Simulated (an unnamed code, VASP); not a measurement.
**TiO2 in two plane-wave programs**

One calculation is typed for both programs; each brings its own data sets. How far apart do they land? The two relaxations start from unlike cells of this crystal (the structure described is the unnamed code's start), so only their ends are compared.

Method: plane waves, with VASP 6.6.1 beside it; PBEsol, in the unnamed code.

### 1. The starting structure

It takes space group C2/c (No. 15, monoclinic). The conventional cell has a = 5.412 Å, b = 5.413 Å, c = 5.472 Å, α = 90.00°, β = 118.77°, γ = 90.00°. Nearest to Ti lie 6 O at 1.93 to 2.00 Å. Nearest to O lie 3 Ti at 1.93 to 2.00 Å. Farther neighbours and most contacts between anions are not listed.

Structure file:

```
Ti O
1.0
     2.70603   -2.70666    0.00000
     2.70603    2.70666    0.00000
    -2.63353    0.00000    4.79664
Ti O
2 4
Direct
  0.13411 0.86589 0.25000
  0.86589 0.13411 0.75000
  0.33122 0.08875 0.66715
  0.66878 0.91125 0.33285
  0.91124 0.66878 0.83285
  0.08875 0.33122 0.16715
```

### 2. VASP: relaxation of cell and atoms, PBEsol

The relaxed volume is the usual yardstick between codes: in a stiff, nearly cubic crystal its relative difference is about their pressure difference at one cell divided by the bulk modulus.

Lines of VASP's logs that name or quote its potential files are left out.

Contents of INCAR:

```
SYSTEM = TiO2
PREC = Accurate
ENCUT = 600
EDIFF = 1E-07
NELM = 120
ISMEAR = 0
SIGMA = 0.02
LREAL = .FALSE.
ALGO = Normal
GGA = PS
NBANDS = 30
LASPH = .TRUE.
LORBIT = 11
LWAVE = .FALSE.
LCHARG = .FALSE.
ISIF = 3
IBRION = 2
NSW = 80
EDIFFG = -0.005
GGA_COMPAT = .FALSE.
NELMIN = 4
EFERMI = MIDGAP
KPAR = 2
```

Contents of POSCAR:

```
TiO2
1.0
    2.6671423343     -2.6670818958     -0.0206752557
    2.6671423343      2.6670818958     -0.0206752557
   -2.6326958473      0.0000000000      4.7990834197
Ti O
2 4
Direct
    0.1247171711      0.8752826858      0.2499999479
    0.8752825426      0.1247173142      0.7499999479
    0.3326364250      0.0828436158      0.6651503107
    0.6673632888      0.9171563842      0.3348495851
    0.9171562411      0.6673634319      0.8348495851
    0.0828434726      0.3326365681      0.1651503107
```

Contents of KPOINTS:

```
Automatic mesh
0
Gamma
6 6 6
0 0 0
```

PAW data sets: Ti_sv and O (PBE family, release 64).

On the command line:

```
> mpirun -np 2 vasp_std
```

Numbers of over 12 decimals in the logs are rounded to 6 here.

Output:

```text
[banner, memory and clock lines left out]
running    2 mpi-ranks, on    1 nodes
 distrk:  each k-point on    1 cores,    2 groups
 distr:  one band on    1 cores,    1 groups

 POSCAR found type information on POSCAR TiO
 POSCAR found :  2 types and       6 ions
|                                                                             |
|               ----> ADVICE to this user running VASP <----                  |
|                                                                             |
|     You enforced a specific xc type in the INCAR file but a different       |
|     [... a line on the potential file left out ...]
|     I HOPE YOU KNOW WHAT YOU ARE DOING!                                     |
|                                                                             |

 LDA part: xc-table for (Slater+PW92), standard interpolation
 POSCAR, INCAR and KPOINTS ok, starting setup
 FFT: planning ... GRIDC
 FFT: planning ... GRID_SOFT
 FFT: planning ... GRID
 WAVECAR not read
 entering main loop
       N       E                     dE             d eps       ncg     rms          rms(c)
DAV:   1     0.715631146811E+03    0.71563E+03   -0.26955E+04  4080   0.206E+03
DAV:   2     0.552657201417E+02   -0.66037E+03   -0.62752E+03  4308   0.587E+02
DAV:   3    -0.654899603414E+02   -0.12076E+03   -0.11830E+03  6010   0.217E+02
DAV:   4    -0.721792714788E+02   -0.66893E+01   -0.66803E+01  6050   0.521E+01
DAV:   5    -0.724816218518E+02   -0.30235E+00   -0.30228E+00  5538   0.868E+00    0.323E+01
DAV:   6    -0.566440093871E+02    0.15838E+02   -0.97151E+01  5330   0.966E+01    0.115E+01
DAV:   7    -0.563988481481E+02    0.24516E+00   -0.14367E+01  5318   0.309E+01    0.870E+00
DAV:   8    -0.563676802800E+02    0.31168E-01   -0.31702E+00  4874   0.182E+01    0.376E+00
DAV:   9    -0.562214358836E+02    0.14624E+00   -0.95049E-01  5030   0.937E+00    0.999E-01
DAV:  10    -0.562316855254E+02   -0.10250E-01   -0.10652E-01  4804   0.246E+00    0.545E-01
DAV:  11    -0.562263404622E+02    0.53451E-02   -0.28295E-02  4842   0.112E+00    0.804E-02
DAV:  12    -0.562265915899E+02   -0.25113E-03   -0.23190E-03  4598   0.525E-01    0.152E-01
DAV:  13    -0.562264195887E+02    0.17200E-03   -0.49847E-04  4858   0.231E-01    0.374E-02
DAV:  14    -0.562264184868E+02    0.11019E-05   -0.10222E-04  5678   0.926E-02    0.146E-02
DAV:  15    -0.562264184007E+02    0.86149E-07   -0.18190E-05  5356   0.429E-02    0.589E-03
DAV:  16    -0.562264183473E+02    0.53389E-07   -0.91429E-07  4640   0.951E-03
   1 F= -.56226418E+02 E0= -.56226418E+02  d E =-.562264E+02
 curvature:   0.00 expect dE= 0.000E+00 dE for cont linesearch  0.000E+00
 trial: gam= 0.00000 g(F)=  0.353E-05 g(S)=  0.551E-04 ort = 0.000E+00 (trialstep = 0.100E+01)
 search vector abs. value=  0.586E-04
 bond charge predicted
       N       E                     dE             d eps       ncg     rms          rms(c)
DAV:   1    -0.562268167044E+02   -0.39830E-03   -0.13890E-02  5656   0.127E+00    0.190E-01
DAV:   2    -0.562264642013E+02    0.35250E-03   -0.14389E-03  4496   0.363E-01    0.765E-02
DAV:   3    -0.562263946864E+02    0.69515E-04   -0.58765E-04  4674   0.152E-01    0.191E-02
DAV:   4    -0.562263958517E+02   -0.11653E-05   -0.99393E-05  5548   0.496E-02    0.165E-02
DAV:   5    -0.562263979900E+02   -0.21383E-05   -0.59129E-06  4816   0.225E-02    0.961E-03
DAV:   6    -0.562264020623E+02   -0.40723E-05   -0.10896E-05  6684   0.143E-02    0.553E-03
DAV:   7    -0.562264022179E+02   -0.15569E-06   -0.66959E-07  4684   0.587E-03    0.300E-03
DAV:   8    -0.562264020749E+02    0.14307E-06   -0.37181E-07  4088   0.538E-03    0.407E-04
DAV:   9    -0.562264020250E+02    0.49916E-07   -0.45378E-08  2040   0.140E-03
   2 F= -.56226402E+02 E0= -.56226402E+02  d E =0.163223E-04
 trial-energy change:    0.000016  1 .order    0.000010   -0.000059    0.000079
 step:   0.3633(harm=  0.4272)  dis= 0.00006  next Energy=   -56.226429 (dE=-0.103E-04)
 bond charge predicted
       N       E                     dE             d eps       ncg     rms          rms(c)
DAV:   1    -0.562265939116E+02   -0.19184E-03   -0.56582E-03  5672   0.807E-01    0.121E-01
DAV:   2    -0.562264481796E+02    0.14573E-03   -0.58671E-04  4536   0.231E-01    0.486E-02
DAV:   3    -0.562264200143E+02    0.28165E-04   -0.23555E-04  4668   0.964E-02    0.120E-02
DAV:   4    -0.562264214882E+02   -0.14739E-05   -0.40012E-05  5514   0.313E-02    0.104E-02
DAV:   5    -0.562264230544E+02   -0.15663E-05   -0.24002E-06  4818   0.143E-02    0.608E-03
DAV:   6    -0.562264261278E+02   -0.30733E-05   -0.43678E-06  6698   0.909E-03    0.349E-03
DAV:   7    -0.562264265015E+02   -0.37368E-06   -0.25567E-07  3504   0.373E-03    0.182E-03
DAV:   8    -0.562264267487E+02   -0.24725E-06   -0.16566E-07  3158   0.353E-03    0.314E-04
DAV:   9    -0.562264267800E+02   -0.31251E-07   -0.26382E-08  2040   0.113E-03
   3 F= -.56226427E+02 E0= -.56226427E+02  d E =-.843266E-05
 curvature:  -0.21 expect dE=-0.107E-05 dE for cont linesearch -0.981E-10
 trial: gam= 0.08938 g(F)=  0.298E-05 g(S)=  0.210E-05 ort =-0.165E-06 (trialstep = 0.873E+00)
 search vector abs. value=  0.552E-05
 reached required accuracy - stopping structural energy minimisation
```

Parts of OUTCAR (step 2):

```text
ion  position               nearest neighbor table
   1  0.125  0.875  0.250-   6 1.93   4 1.93   6 1.93   4 1.93   3 1.98   5 1.98
   2  0.875  0.125  0.750-   5 1.93   3 1.93   3 1.93   5 1.93   4 1.98   6 1.98
   3  0.333  0.083  0.665-   2 1.93   2 1.93   1 1.98
   4  0.667  0.917  0.335-   1 1.93   1 1.93   2 1.98
   5  0.917  0.667  0.835-   2 1.93   2 1.93   1 1.98
   6  0.083  0.333  0.165-   1 1.93   1 1.93   2 1.98

  LATTYP: Found a base centered monoclinic cell.
 ALAT       =     5.3344449374
 B/A-ratio  =     0.9999472961
 C/A-ratio  =     1.0256460841
 COS(beta)  =    -0.4870233200

 Subroutine GETGRP returns: Found  4 space group operations
 (whereof  2 operations were pure point group operations)

The static configuration has the point symmetry S_2 .
 The point group associated with its full space group is C_2h.

 Found     68 irreducible k-points:

   k-points           NKPTS =     68   k-points in BZ     NKDIM =     68   number of bands    NBANDS=     30

   dimension x,y,z NGX =    30 NGY =   30 NGZ =   48
   dimension x,y,z NGXF=    60 NGYF=   60 NGZF=   96

   ENCUT  =  600.0 eV  44.10 Ry    6.64 a.u.   7.53  7.53 10.93*2*pi/ulx,y,z

   NELECT =      48.0000    total number of electrons

 k-points in reciprocal lattice and weights: Automatic mesh
   0.00000000  0.00000000  0.00000000       0.005
   0.16666667  0.00000000  0.00000000       0.019
   0.33333333  0.00000000 -0.00000000       0.019
   0.50000000  0.00000000 -0.00000000       0.009
   0.16666667  0.16666667  0.00000000       0.009
   0.33333333  0.16666667 -0.00000000       0.019
   0.50000000  0.16666667  0.00000000       0.019
  -0.33333333  0.16666667  0.00000000       0.019
  -0.16666667  0.16666667  0.00000000       0.009
[...]
-0.33333333  0.33333333  0.50000000       0.009
   0.50000000  0.50000000  0.50000000       0.005

 average (electrostatic) potential at core
       1 -76.8892       2 -76.8892       3 -70.2850       4 -70.2850       5 -70.2850
       6 -70.2850

 E-fermi :   4.3153

 k-point     1 :       0.0000    0.0000    0.0000
  band No.  band energies     occupation
    ...
     20       2.5087      2.00000
     21       2.5146      2.00000
     22       2.5150      2.00000
     23       2.8247      2.00000
     24       2.8250      2.00000
     25       5.3787      0.00000
     26       6.1255      0.00000
     27       7.3176      0.00000
     28       7.3177      0.00000
     29       7.3415      0.00000
    ...

 k-point     2 :       0.1667    0.0000    0.0000
  band No.  band energies     occupation
    ...
     20       1.9481      2.00000
     21       2.2686      2.00000
     22       2.5104      2.00000
     23       2.5586      2.00000
     24       2.8398      2.00000
     25       5.9558      0.00000
     26       6.2447      0.00000
     27       6.7666      0.00000
     28       6.9882      0.00000
     29       7.2471      0.00000
    ...

 k-point     3 :       0.3333    0.0000   -0.0000
  band No.  band energies     occupation
    ...
     20       1.4240      2.00000
     21       1.6048      2.00000
     22       2.4205      2.00000
     23       2.4782      2.00000
     24       2.7053      2.00000
     25       6.3782      0.00000
     26       6.6822      0.00000
     27       6.8625      0.00000
     28       6.8904      0.00000
     29       7.2348      0.00000
    ...

  Total       -0.0042837     -0.0022302     -0.0057848      0.0000000      0.0000000      0.0101051
  in kB       -0.1009090     -0.0525363     -0.1362713      0.0000000      0.0000000      0.2380429
  external PRESSURE =      -0.0965722 kB  Pullay stress =       0.0000000 kB

  energy-cutoff  :      600.00
  volume of cell :       68.01
      direct lattice vectors                 reciprocal lattice vectors
     2.667489882 -2.667449124 -0.020584099     0.188238949 -0.187445000  0.103258944
     2.667489882  2.667449124 -0.020584099     0.188238949  0.187445000  0.103258944
    -2.632870341  0.000000000  4.799668929     0.001614582  0.000000000  0.209233387

 POSITION                                       TOTAL-FORCE (eV/Angst)
 -----------------------------------------------------------------------------------
      2.00927      2.00205      1.17933        -0.000000     -0.002708     -0.000000
      0.69284     -2.00205      3.57917        -0.000000      0.002708     -0.000000
     -0.64303     -0.66632      3.18397        -0.003084     -0.000585     -0.001383
      3.34514      0.66632      1.57453         0.003084      0.000585      0.001383
      2.02870     -0.66632      3.97436         0.003084     -0.000585      0.001383
      0.67341      0.66632      0.78414        -0.003084      0.000585     -0.001383
 -----------------------------------------------------------------------------------
    total drift:                                0.002110     -0.000609      0.000876

  FREE ENERGIE OF THE ION-ELECTRON SYSTEM (eV)
  ---------------------------------------------------
  free  energy   TOTEN  =       -56.2264267800 eV

  energy  without entropy=      -56.2264267800  energy(sigma->0) =      -56.22642678

 reached required accuracy - stopping structural energy minimisation

 total charge
# of ion       s       p       d       tot
------------------------------------------
    1        2.229   6.308   1.770  10.307
    2        2.229   6.308   1.770  10.307
    3        1.564   3.491   0.000   5.055
    4        1.564   3.491   0.000   5.055
    5        1.564   3.491   0.000   5.055
    6        1.564   3.491   0.000   5.055
--------------------------------------------------
tot         10.713  26.579   3.540  40.832

[... 3 further parts left out ...]
```

[end of part 1 of 2]

[Lines on the potential files, build, host, timing and source positions are cut from VASP's logs without a mark.]

[Logs are printed without paths, hosts, clocks, repeated set-up lines and the standing remarks that a program may print on its own settings, such as how far it seeks lower states.]

[Hosts, paths, dates, database ids (printed as entryN), source tags and the programs' standing remarks are cut or masked in the printed files.]

[VASP runs that did not converge can be left out without a line of their own.]
